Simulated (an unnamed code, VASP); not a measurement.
**Hf3N4 (Pnma) in two plane-wave programs**

Aim: how closely do two programs agree when they are given the same cell, functional and k mesh? Of the first pair: The structure shown is the start of the unnamed-code relaxation below; VASP solves that cell, so the two are compared at the walk's first step.

Program: the unnamed code. Level of theory: plane waves, with VASP 6.6.1 beside it; PBEsol. Results are calculated unless marked as measured.

### 1. The starting structure

Symmetry: Pnma, No. 62, orthorhombic system. Conventional cell: a = 9.757 Å, b = 3.226 Å, c = 10.659 Å, α = 90.00°, β = 90.00°, γ = 90.00°. Nearest to Hf lie 6 N at 2.08 to 2.35 Å. Nearest to Hf lie 6 N at 2.08 to 2.44 Å. Nearest to Hf lie 6 N at 2.07 to 2.29 Å. Nearest to N lie 4 Hf at 2.08 to 2.29 Å. Nearest to N lie 4 Hf at 2.07 to 2.15 Å. Nearest to N lie 5 Hf at 2.28 to 2.35 Å. Farther neighbours and most contacts between anions are not listed.

Structure file:

```xyz
28
Lattice="9.7573 0.0000 0.0000 0.0000 3.2258 0.0000 0.0000 0.0000 10.6589" Properties=species:S:1:pos:R:3 pbc="T T T"
Hf    0.6774    2.4194    9.3300
Hf    1.0345    2.4194    4.3358
Hf    2.2159    2.4194    1.5621
Hf    2.6627    0.8065    6.8916
Hf    3.8442    0.8065    9.6652
Hf    4.2013    0.8065    4.0006
Hf    5.5560    2.4194    6.6583
Hf    5.9132    2.4194    0.9937
Hf    7.0946    2.4194    3.7674
Hf    7.5414    0.8065    9.0968
Hf    8.7228    0.8065    6.3232
Hf    9.0800    0.8065    1.3289
N     0.0833    2.4194    2.3941
N     1.0095    0.8065    5.6458
N     1.3777    0.8065    0.1912
N     2.3277    0.8065    3.0399
N     2.5509    2.4194    8.3694
N     3.5010    2.4194    5.5206
N     3.8692    2.4194    0.3163
N     4.7953    0.8065    7.7235
N     4.9620    2.4194    2.9354
N     5.8882    0.8065   10.3426
N     6.2564    0.8065    5.1383
N     7.2064    0.8065    2.2895
N     7.4296    2.4194    7.6190
N     8.3796    2.4194   10.4678
N     8.7478    2.4194    5.0131
N     9.6740    0.8065    8.2648
```

### 2. The unnamed code: relaxation, PBEsol

The unnamed code runs on its default PAW (the set named soft_2) files.

The two programs are compared at the cell with which this relaxation starts, whose forces are those of its first step.

File input.yaml:

```yaml
crystal:
  lattice:
    - [9.7573279, 0.0, 0.0]
    - [0.0, 3.2258384, 0.0]
    - [0.0, 0.0, 10.6589214]
  atoms:
    - { symbol: Hf, position: [0.06941974, 0.75, 0.8753269] }
    - { symbol: Hf, position: [0.10602315, 0.75, 0.4067738] }
    - { symbol: Hf, position: [0.22710293, 0.75, 0.146554] }
    - { symbol: Hf, position: [0.27289707, 0.25, 0.646554] }
    - { symbol: Hf, position: [0.39397685, 0.25, 0.9067738] }
    - { symbol: Hf, position: [0.43058026, 0.25, 0.3753269] }
    - { symbol: Hf, position: [0.56941974, 0.75, 0.6246731] }
    - { symbol: Hf, position: [0.60602315, 0.75, 0.0932262] }
    - { symbol: Hf, position: [0.72710293, 0.75, 0.353446] }
    - { symbol: Hf, position: [0.77289707, 0.25, 0.853446] }
    - { symbol: Hf, position: [0.89397685, 0.25, 0.5932262] }
    - { symbol: Hf, position: [0.93058026, 0.25, 0.1246731] }
    - { symbol: "N", position: [0.00854063, 0.75, 0.22460874] }
    - { symbol: "N", position: [0.10346002, 0.25, 0.52967671] }
    - { symbol: "N", position: [0.1411965, 0.25, 0.01793475] }
    - { symbol: "N", position: [0.23856265, 0.25, 0.28520134] }
    - { symbol: "N", position: [0.26143735, 0.75, 0.78520134] }
    - { symbol: "N", position: [0.3588035, 0.75, 0.51793475] }
    - { symbol: "N", position: [0.39653998, 0.75, 0.02967671] }
    - { symbol: "N", position: [0.49145937, 0.25, 0.72460874] }
    - { symbol: "N", position: [0.50854063, 0.75, 0.27539126] }
    - { symbol: "N", position: [0.60346002, 0.25, 0.97032329] }
    - { symbol: "N", position: [0.6411965, 0.25, 0.48206525] }
    - { symbol: "N", position: [0.73856265, 0.25, 0.21479866] }
    - { symbol: "N", position: [0.76143735, 0.75, 0.71479866] }
    - { symbol: "N", position: [0.8588035, 0.75, 0.98206525] }
    - { symbol: "N", position: [0.89653998, 0.75, 0.47032329] }
    - { symbol: "N", position: [0.99145937, 0.25, 0.77539126] }
basis:
  ecutwfc: 420
  xc_grid: 2
hamiltonian:
  xc: pbesol
kpoints:
  mp_grid: { grid: [3, 8, 3] }
scf:
  occupations: { method: fermi_dirac, width: 0.01 }
  max_iter: 150
output:
  forces: true
  stress: true
relax:
  f_tol: 0.01
  max_steps: 60
  cell: {}
checkpoint:
  write: "../pbesol.run"
  compress: false
  write_wavefunctions: false
  write_every: 100000
```

Run with:

```console
> dft run input.yaml --threads 4 --pin off --max-ram 5652MiB --backend cpu --events-out ev --progress --plain --runs-dir out
```

Numbers of over 12 decimals in the logs are rounded to 6 here.

Log:

```text
Engine: dft, aarch64-unknown-linux-gnu
Pseudopotentials: kind: paw
Pseudopotential: Hf, paw, valence charge 26, recommended cutoff 420 eV (normal), Hf.paw
Pseudopotential: N, paw, valence charge 5, recommended cutoff 420 eV (normal), N.paw
Functional definition: PBEsol
  exchange = pbesol_x
  correlation = pbesol_c
Crystal: 28 atoms, lattice volume = 335.496 Å³
Basis set: ecut = 420 eV, 6581 PW (Γ), exchange–correlation on 144×48×144 points (8 copies of the dense FFT grid, shifted against one another)
Bands: 236, of which v1, the nominal top of the filled ones, is band 196 counted from 1 (195 counted from 0)
Symmetry: 8 space group operations
Space group: Pnma (ITA 62), of the structure as read, at distance tolerance 6.9e-5 Å
k-points: 20 of 72
Non-local potential: Hf, projectors of the file, l = 0: 3, l = 1: 2, l = 2: 2, l = 3: 3
Non-local potential: N, projectors of the file, l = 0: 2, l = 1: 2, l = 2: 1
PAW form: soft (Blöchl's): semilocal exchange-correlation on the pseudo side does not see the compensation charge
PAW frozen core: Hf, regenerated for the run's functional, and the local potential with it (the file was generated under x = pbe(κ = 0.804, μ = 0.219515), c = pbe(β = 0.066725))
PAW frozen core: N, regenerated for the run's functional, and the local potential with it (the file was generated under x = pbe(κ = 0.804, μ = 0.219515), c = pbe(β = 0.066725))
PAW one-centre angular grid: Hf, 590 points (default); XC on 64 Gauss nodes
PAW one-centre angular grid: N, 110 points (default); XC on 64 Gauss nodes
Initial density: superposition of atomic densities (neutral atoms: chi_scale 0, normalization atom), corrected by the library's trained network
Initial wavefunctions: pseudopotential atomic-orbital guess
Functional: x = pbesol(κ = 0.804, μ = 0.123457), c = pbesol(β = 0.046)
SCF iter   1: F=—  HF=-193280.664051 eV  |F-HF|=—  |Δ(HF+E_count)|=         —  Δρ=1.33e-2  dr2=7.27e-1  ethr=1.77e-3  ⟨swp⟩=5.2  Hψ=13713  notcnv=0  defer=291
preconditioner: auto → Resta (q_TF=auto, 2.800 Å⁻¹)  ε∞=6.0  [insulator: Δε(μ)=0.831 eV  Ē_g=17.412 eV  σ=0.010 eV  W_gap=1.00  n_scr=130 (ndim 8)  ℏωp=38.9 eV  f_vac=0.015  D(μ)=0.00/eV (n_scr^D=0)  ε∞_Penn≈6.0]
SCF iter   2: F=—  HF=-193280.508031 eV  |F-HF|=—  |Δ(HF+E_count)|=   1.56e-1  Δρ=2.92e-3  dr2=2.74e-2  ethr=1.85e-4  ⟨swp⟩=2.0  Hψ=7429  notcnv=0  defer=692
SCF iter   3: F=—  HF=-193280.504662 eV  |F-HF|=—  |Δ(HF+E_count)|=   3.37e-3  Δρ=1.50e-3  dr2=8.87e-3  ethr=7.00e-6  ⟨swp⟩=2.0  Hψ=7053  notcnv=0  defer=692
SCF iter   4: F=—  HF=-193280.503746 eV  |F-HF|=—  |Δ(HF+E_count)|=   9.16e-4  Δρ=5.36e-4  dr2=9.15e-4  ethr=2.26e-6  ⟨swp⟩=2.0  Hψ=6836  notcnv=0  defer=692
SCF iter   5: F=—  HF=-193280.503259 eV  |F-HF|=—  |Δ(HF+E_count)|=   4.87e-4  Δρ=1.86e-4  dr2=1.36e-4  ethr=2.34e-7  ⟨swp⟩=2.0  Hψ=7948  notcnv=0  defer=692
SCF iter   6: F=—  HF=-193280.503225 eV  |F-HF|=—  |Δ(HF+E_count)|=   3.43e-5  Δρ=8.17e-5  dr2=2.94e-5  ethr=3.46e-8  ⟨swp⟩=2.0  Hψ=6988  notcnv=0  defer=692
SCF iter   7: F=—  HF=-193280.503677 eV  |F-HF|=—  |Δ(HF+E_count)|=   4.53e-4  Δρ=3.29e-5  dr2=3.30e-6  ethr=7.50e-9  ⟨swp⟩=2.0  Hψ=8012  notcnv=0  defer=692
SCF iter   8: F=—  HF=-193280.503678 eV  |F-HF|=—  |Δ(HF+E_count)|=   4.90e-7  Δρ=8.48e-6  dr2=2.84e-7  ethr=8.42e-10  ⟨swp⟩=2.0  Hψ=7891  notcnv=0  defer=692
SCF iter   9: F=—  HF=-193280.503678 eV  |F-HF|=—  |Δ(HF+E_count)|=   4.58e-8  Δρ=5.53e-6  dr2=1.19e-7  ethr=2.55e-11  ⟨swp⟩=5.7  Hψ=18335  notcnv=0
SCF iter  10: F=-193280.503678 eV  HF=-193280.503678 eV  |F-HF|=7.63e-9  |Δ(HF+E_count)|=   1.64e-8  Δρ=2.25e-6  dr2=1.98e-8  ethr=2.55e-11  ⟨swp⟩=4.1  Hψ=15303  notcnv=0
SCF 1 converged in 10 iterations: F = -193280.503678 eV  dr2 = 1.98e-8
  greatest PAW one-centre occupation: 0.998 electrons in one spin orbital (limit 2), on the Hf atom at site 7 (counted from 0), in its partial waves of l = 3
relax step   1: F+E_penalty+E_count = -193280.50367775 eV  Δ(F+E_penalty+E_count) = +0.000e0 eV  max|allowed force component| = 1.534e-1 eV/Å  Δτ_max = 0.0000 Å  P = -1.106 GPa  Ω = 335.496 Å³  (10 SCF iters, dr2 threshold 1.00e-7 eV, accepted)
[...]
relax step   7: F+E_penalty+E_count = -193280.52946221 eV  Δ(F+E_penalty+E_count) = -2.421e-4 eV  max|allowed force component| = 8.581e-4 eV/Å  Δτ_max = 0.0004 Å  P = +0.001 GPa  Ω = 332.786 Å³  energy of the carried Pulay correction = +2.265e-4 eV  (5 SCF iters, dr2 threshold 8.91e-9 eV, accepted)
[...]
relax step   8: F+E_penalty+E_count = -193280.52929071 eV  Δ(F+E_penalty+E_count) = +1.715e-4 eV  max|allowed force component| = 8.540e-4 eV/Å  Δτ_max = 0.0000 Å  P = +0.001 GPa  Ω = 332.786 Å³  stress off target by 4.20e-3 GPa  SCF on the basis re-selected at this cell (its energy is not comparable with the rows above)  (4 SCF iters)
basis re-selected at this cell: Δ(F+E_penalty+E_count) = +1.715e-4 eV, ΔP = -0.000 GPa vs the last step (what re-selecting the basis moved, of the pressure what is left beyond the Pulay correction that the steps carried, after the strain that the cell walked since its last selection, with what the two solves' SCF thresholds leave and, on support functions, any second-order correction that the steps lacked; it is no m [...]
SCF converged after 4 iterations
Free energy (F): -193280.529291 eV
Harris-Foulkes:  -193280.529291 eV  (|F-HF|=1.75e-10)
Internal energy: -193280.529291 eV  (E = F + TS)
E sigma→0 (E₀):  -193280.529291 eV
Fermi energy:    18.989446 eV
--- Per-component energies (eV) ---
  E_band       = 1043.646826
  E_kinetic    = 7171.190264
  E_local      = -63801.120480  (includes V_loc(G=0)·N_el)
  E_nonlocal   = -14117.463048
  E_hartree    = 29742.981289
  E_xc         = -4535.262708
  E_vxc        = -4422.063172  (∫ρ·V_xc dr)
  E_paw        = -83648.770270  (= ΣΔE_a)
  E_vpaw       = 16727.139302  (= ΣTr[D̂ρ^β])
  E_aug_tail   = 0.001480  (compensation charges beyond the density's cutoff)
  E_ewald      = -64107.548497
  E_core_change = 15.462680  (= ΣΔE_core)
  E_smearing   = -0.000000  (= −TS)
  E_closure    = -0.000000  (closes the sum)
  Σ components = -193280.529291   (vs F -193280.529291, Δ=0.00e0)
--- Forces (eV/Å), atoms counted from 1 ---
  atom   1  Hf     0.00015808     0.00000000     0.00085401
  atom   2  Hf     0.00023072    -0.00000000    -0.00010780
  atom   3  Hf    -0.00044089    -0.00000000     0.00009917
  atom   4  Hf     0.00044089     0.00000000     0.00009917
  atom   5  Hf    -0.00023072     0.00000000    -0.00010780
  atom   6  Hf    -0.00015808    -0.00000000     0.00085401
  atom   7  Hf     0.00015808     0.00000000    -0.00085401
  atom   8  Hf     0.00023072     0.00000000     0.00010780
  atom   9  Hf    -0.00044089     0.00000000    -0.00009917
  atom  10  Hf     0.00044089     0.00000000    -0.00009917
  atom  11  Hf    -0.00023072     0.00000000     0.00010780
  atom  12  Hf    -0.00015808    -0.00000000    -0.00085401
  atom  13  N      0.00042670     0.00000000     0.00035645
  atom  14  N      0.00071904     0.00000000     0.00027466
  atom  15  N     -0.00037115    -0.00000000    -0.00028623
  atom  16  N     -0.00017680     0.00000000     0.00037661
  atom  17  N      0.00017680    -0.00000000     0.00037661
  atom  18  N      0.00037115    -0.00000000    -0.00028623
  atom  19  N     -0.00071904    -0.00000000     0.00027466
  atom  20  N     -0.00042670     0.00000000     0.00035645
  atom  21  N      0.00042670    -0.00000000    -0.00035645
  atom  22  N      0.00071904     0.00000000    -0.00027466
  atom  23  N     -0.00037115     0.00000000     0.00028623
  atom  24  N     -0.00017680     0.00000000    -0.00037661
  atom  25  N      0.00017680    -0.00000000    -0.00037661
  atom  26  N      0.00037115     0.00000000     0.00028623
  atom  27  N     -0.00071904    -0.00000000    -0.00027466
  atom  28  N     -0.00042670     0.00000000    -0.00035645
  max |Σ_I F_I| component: 1.64e-18 eV/Å
--- Stress (GPa, compression-positive) ---
       -0.002430       0.000000       0.000000
        0.000000       0.000928      -0.000000
        0.000000      -0.000000       0.004200
  P = ⅓ Tr σ = 0.0009 GPa (0.009 kbar)
--- Relaxed structure (6 steps of the walk, 6 accepted, 2 SCFs on fresh bases) ---
  F+E_penalty+E_count = -193280.52929071 eV   max|allowed force component| = 8.540e-4 eV/Å   (the final SCF, on the basis selected at the relaxed cell)
  cell:  # Å, volume = 332.7863 Å³
    - [9.690714, 0, 0]
    - [0, 3.222957, 0]
    - [0, 0, 10.655040]
  atoms:
    - { symbol: Hf, position: [0.069438, 0.75, 0.876176] }
    - { symbol: Hf, position: [0.107623, 0.75, 0.407199] }
    - { symbol: Hf, position: [0.228398, 0.75, 0.147660] }
    - { symbol: Hf, position: [0.271602, 0.25, 0.647660] }
    - { symbol: Hf, position: [0.392377, 0.25, 0.907199] }
    - { symbol: Hf, position: [0.430562, 0.25, 0.376176] }
    - { symbol: Hf, position: [0.569438, 0.75, 0.623824] }
    - { symbol: Hf, position: [0.607623, 0.75, 0.092801] }
    - { symbol: Hf, position: [0.728398, 0.75, 0.352340] }
    - { symbol: Hf, position: [0.771602, 0.25, 0.852340] }
    - { symbol: Hf, position: [0.892377, 0.25, 0.592801] }
    - { symbol: Hf, position: [0.930562, 0.25, 0.123824] }
    - { symbol: N, position: [0.00690682, 0.75, 0.225334] }
    - { symbol: N, position: [0.102851, 0.25, 0.530335] }
    - { symbol: N, position: [0.142579, 0.25, 0.018084] }
    - { symbol: N, position: [0.236734, 0.25, 0.286510] }
    - { symbol: N, position: [0.263266, 0.75, 0.786510] }
    - { symbol: N, position: [0.357421, 0.75, 0.518084] }
    - { symbol: N, position: [0.397149, 0.75, 0.030335] }
    - { symbol: N, position: [0.493093, 0.25, 0.725334] }
    - { symbol: N, position: [0.506907, 0.75, 0.274666] }
    - { symbol: N, position: [0.602851, 0.25, 0.969665] }
    - { symbol: N, position: [0.642579, 0.25, 0.481916] }
    - { symbol: N, position: [0.736734, 0.25, 0.213490] }
    - { symbol: N, position: [0.763266, 0.75, 0.713490] }
    - { symbol: N, position: [0.857421, 0.75, 0.981916] }
    - { symbol: N, position: [0.897149, 0.75, 0.469665] }
    - { symbol: N, position: [0.993093, 0.25, 0.774666] }
```

It took 3.7 min on 4 threads of Arm Neoverse V2, shared host.

[end of part 1 of 3]

[Lines on the potential files, build, host, timing and source positions are cut from VASP's logs without a mark.]

[Logs are printed without paths, hosts, clocks, repeated set-up lines and the standing remarks that a program may print on its own settings, such as how far it seeks lower states.]

[Hosts, paths, dates, database ids (printed as entryN), source tags and the programs' standing remarks are cut or masked in the printed files.]

[VASP runs that did not converge can be left out without a line of their own.]
